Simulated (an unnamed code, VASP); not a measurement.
**Cross-check of TaN between VASP and the unnamed code**

Aim: how closely do two programs agree when they are given the same cell, functional and k mesh? The cell is taken from a series of runs on this material, whose earlier steps may have relaxed, scaled, displaced or heated it; both programs get it as it stands.

Main program and level: unnamed code; plane waves, with VASP 6.6.1 beside it; PBEsol.

### Step 1. Set-up

The structure is tetragonal, space group I4/mmm (No. 139). The conventional cell has a = 3.063 Å, b = 3.063 Å, c = 4.394 Å, α = 90.00°, β = 90.00°, γ = 90.00°. Nearest to N lie 6 Ta at 2.17 to 2.20 Å. Nearest to Ta lie 6 N at 2.17 to 2.20 Å. Farther neighbours and most contacts between anions are not listed.

### Step 2. The unnamed code: zone-centre phonons, PBEsol, pair 1

The unnamed code runs on its PAW soft_1 files.

Second derivatives magnify differences that forces hide, and they need a tight electronic threshold.

input.yaml

```yaml
crystal:
  lattice:
    - [0.0, 2.1655197873, 2.1969514005]
    - [2.1655197873, 0.0, 2.1969514005]
    - [2.1655197873, 2.1655197873, 0.0]
  atoms:
    - { symbol: "N", position: [0.0, 0.0, 0.0] }
    - { symbol: Ta, position: [0.5, 0.5, 0.5] }
kpoints:
  mp_grid: { grid: [16, 16, 16] }
hamiltonian:
  xc: pbesol
  pseudopotentials: { kind: paw, paw: { folder: soft_1 }, xc_functional: pbe }
scf:
  occupations: { method: methfessel_paxton, width: 0.2 }
output:
  eigenvalues: true
phonons:
  method: dfpt
```

On the command line:

```sh
> dft run input.yaml --threads 4 --pin off --max-ram 10240MiB --backend cpu --events-out ev --progress --plain --runs-dir out
```

Numbers of over 12 decimals in the logs are rounded to 6 here.

Log:

```text
zone centre: on kpoints.mp_grid the ground state, and the responses unless they are solved on pairs of k-points, stand on 621 of the mesh's 4096 k-points, reduced under 8 symmetry operations, with k and −k counted as one. Each operation leaves every solved displacement unchanged or reverses it
Engine: dft, x86_64-unknown-linux-gnu
Pseudopotentials: kind: paw
Pseudopotential: N, paw, valence charge 5, recommended cutoff 420 eV (normal), soft_1/N.paw
Pseudopotential: Ta, paw, valence charge 13, recommended cutoff 420 eV (normal), soft_1/Ta.paw
Functional definition: PBEsol
  exchange = pbesol_x
  correlation = pbesol_c
Crystal: 2 atoms, lattice volume = 20.605 Å³
Basis set: ecut = 420 eV, 411 PW (Γ), exchange–correlation on 48×48×48 points (8 copies of the dense FFT grid, shifted against one another)
Bands: 13, of which v1, the nominal top of the filled ones, is band 9 counted from 1 (8 counted from 0)
Symmetry: 16 space group operations
k-points: 621 of 4096 (irreducible under 8 space group operations)
Non-local potential: N, projectors of the file, l = 0: 2, l = 1: 2, l = 2: 1
Non-local potential: Ta, projectors of the file, l = 0: 3, l = 1: 2, l = 2: 2, l = 3: 1
PAW form: soft (Blöchl's): semilocal exchange-correlation on the pseudo side does not see the compensation charge
PAW frozen core: N, regenerated for the run's functional, and the local potential with it (the file was generated under x = pbe(κ = 0.804, μ = 0.219515), c = pbe(β = 0.066725))
PAW frozen core: Ta, regenerated for the run's functional, and the local potential with it (the file was generated under x = pbe(κ = 0.804, μ = 0.219515), c = pbe(β = 0.066725))
PAW one-centre angular grid: N, 110 points (default); XC on 64 Gauss nodes
PAW one-centre angular grid: Ta, 590 points (default); XC on 64 Gauss nodes
Initial density: superposition of atomic densities (chi_scale 0.1, normalization cell, long waves kept (reshape's long-wave potential 0.00 eV rms))
Initial wavefunctions: pseudopotential atomic-orbital guess
Functional: x = pbesol(κ = 0.804, μ = 0.123457), c = pbesol(β = 0.046)
SCF iter   1: F=—  HF=-10188.066424 eV  |F-HF|=—  |Δ(HF+E_count)|=         —  Δρ=4.99e-2  dr2=5.07e-1  ethr=3.10e-3  ⟨swp⟩=5.0  Hψ=86126  notcnv=0
automatic band count: the SCF goes on with 17 bands, as 13 were too few: the levels above may hold too much charge
preconditioner: auto → none  [metal: Δε(μ)=0.023 eV  Ē_g=16.203 eV  σ=0.200 eV  W_gap=0.10  n_scr=8 (ndim 8)  ℏωp=25.9 eV  f_vac=0.000  D(μ)=0.93/eV (n_scr^D=8)  sad-step TF]
SCF iter   2: F=—  HF=-10188.035516 eV  |F-HF|=—  |Δ(HF+E_count)|=   3.09e-2  S|Δr|=    0.00e0  Δρ=3.56e-2  dr2=2.94e-1  ethr=2.82e-3  ⟨swp⟩=1.0  Hψ=15525  notcnv=0
SCF iter   3: F=—  HF=-10187.968428 eV  |F-HF|=—  |Δ(HF+E_count)|=   6.71e-2  S|Δr|=    0.00e0  Δρ=3.11e-3  dr2=4.58e-4  ethr=1.63e-3  ⟨swp⟩=2.4  Hψ=14080  notcnv=0
SCF iter   4: F=—  HF=-10187.968750 eV  |F-HF|=—  |Δ(HF+E_count)|=   3.21e-4  S|Δr|=    0.00e0  Δρ=6.12e-4  dr2=9.38e-5  ethr=2.54e-6  ⟨swp⟩=2.7  Hψ=19332  notcnv=0  defer=837
SCF iter   5: F=—  HF=-10187.968731 eV  |F-HF|=—  |Δ(HF+E_count)|=   1.86e-5  S|Δr|=    0.00e0  Δρ=5.11e-5  dr2=3.89e-7  ethr=5.21e-7  ⟨swp⟩=2.3  Hψ=12084  notcnv=0  defer=837
SCF iter   6: F=—  HF=-10187.968730 eV  |F-HF|=—  |Δ(HF+E_count)|=   8.37e-7  S|Δr|=    0.00e0  Δρ=5.52e-6  dr2=3.90e-9  ethr=2.16e-9  ⟨swp⟩=2.4  Hψ=13029  notcnv=0  defer=927
SCF iter   7: F=—  HF=-10187.968730 eV  |F-HF|=—  |Δ(HF+E_count)|=  8.84e-10  S|Δr|=    0.00e0  Δρ=1.07e-6  dr2=9.49e-11  ethr=2.17e-11  ⟨swp⟩=2.0  Hψ=14725  notcnv=0  defer=927
SCF iter   8: F=-10187.968730 eV  HF=-10187.968730 eV  |F-HF|=5.46e-12  |Δ(HF+E_count)|=  1.82e-12  S|Δr|=    0.00e0  Δρ=5.87e-8  dr2=3.75e-13  ethr=1.00e-12  ⟨swp⟩=9.4  Hψ=47375  notcnv=0
SCF 1 converged in 8 iterations: F = -10187.968730 eV  dr2 = 3.75e-13
  greatest PAW one-centre occupation: 0.999 electrons in one spin orbital (limit 2), on the Ta atom at site 1 (counted from 0), in its partial waves of l = 0
DFPT response loops at Γ: preconditioner auto → Kerker (q_TF=auto, 2.668 Å⁻¹) (partly filled bands, converged f_vac=0.000); β = 1.00, the filter's whole step (`scf.mixing.beta` (0.50) is not read by the response loops under this deck's `scf.mixing.preconditioner`; to damp them name `kerker` or `kerker_dos`, under which they read `scf.mixing.beta`, and type it under 1.00, their step now; both keys bind the ground state too); Broyden in place of MSR1
SCF converged after 8 iterations
Stability not checked: this state was not tested for a lower state beside it, because cold or Methfessel-Paxton smearing, or corrected tetrahedra, fill the levels in a way that the test cannot read (fill_not_monotonic; see scf.lower_state_search)
Free energy (F): -10187.968730 eV
Harris-Foulkes:  -10187.968730 eV  (|F-HF|=5.46e-12)
Internal energy: -10187.966830 eV  (E = F + TS)
E sigma→0 (E₀):  -10187.968255 eV
Entropy (-TS):   -0.001900 eV (-0.950 meV/atom)
Fermi energy:    22.149655 eV
--- Per-component energies (eV) ---
  E_band       = -36.524765
  E_kinetic    = 527.023365
  E_local      = -549.251522  (includes V_loc(G=0)·N_el)
  E_nonlocal   = 26.601249
  E_hartree    = 197.912396
  E_xc         = -379.813423
  E_vxc        = -311.274620  (∫ρ·V_xc dr)
  E_paw        = -8304.858223  (= ΣΔE_a)
  E_vpaw       = -125.448925  (= ΣTr[D̂ρ^β])
  E_aug_tail   = 0.000903  (compensation charges beyond the density's cutoff)
  E_ewald      = -1705.823387
  E_core_change = 0.241812  (= ΣΔE_core)
  E_smearing   = -0.001900  (= −TS)
  E_closure    = 0.000000  (closes the sum)
  Σ components = -10187.968730   (vs F -10187.968730, Δ=0.00e0)
--- Band table (eV; the first three rows and the last of 621) ---
  k-point 0: bands = [... 5 lower, 18.2075, 18.2773, 18.2773, 19.8309, 20.0160, 20.0160, 22.0642, 22.3155, ... 4 higher]
  k-point 1: bands = [... 5 lower, 17.7218, 17.8748, 17.9215, 20.0340, 20.1735, 20.2278, 22.4720, 22.7313, ... 4 higher]
  k-point 2: bands = [... 5 lower, 16.6674, 17.1330, 17.1839, 20.4385, 20.5449, 20.5726, 23.4588, 23.7387, ... 4 higher]
  k-point 620: bands = [... 5 lower, 15.3646, 16.4659, 17.5136, 17.5136, 24.3673, 25.9266, 25.9266, 27.0410, ... 4 higher]
--- Phonons (Γ-DFPT): 4 representative perturbations + reference, on 621 of 4096 k-points (Σ response iterations 12) ---
  k mesh reduced under 8 symmetry operations, with k and −k counted as one. Each operation leaves every solved displacement unchanged or reverses it
  ASR residual: 4.357e-5 → 0.000e0 eV/Å²; symmetrization residual: 5.835e-7 eV/Å²
  ASR residual per site (eV/Å²): 3.26e-5 4.36e-5
  Γ frequencies (cm⁻¹): 0.00 0.00 0.00 388.88 446.97 446.97
  non-analytic LO–TO correction: not included (Born effective charges unavailable; polar crystals: no LO–TO splitting at Γ)
```

Elapsed: 15 s, on 4 threads of Intel Xeon Platinum 8488C (Sapphire Rapids), shared host; peak memory 0.94 GiB.

Reading the cycles: dr2 is the Hartree energy of the density residual (eV), the measure of convergence; HF is the Harris–Foulkes estimate of the energy, which meets the free energy F at convergence.

(Continued in part 2 of 3.)

[Lines on the potential files, build, host, timing and source positions are cut from VASP's logs without a mark.]

[Logs are printed without paths, hosts, clocks, repeated set-up lines and the standing remarks that a program may print on its own settings, such as how far it seeks lower states.]

[Hosts, paths, dates, database ids (printed as entryN), source tags and the programs' standing remarks are cut or masked in the printed files.]

[VASP runs that did not converge can be left out without a line of their own.]
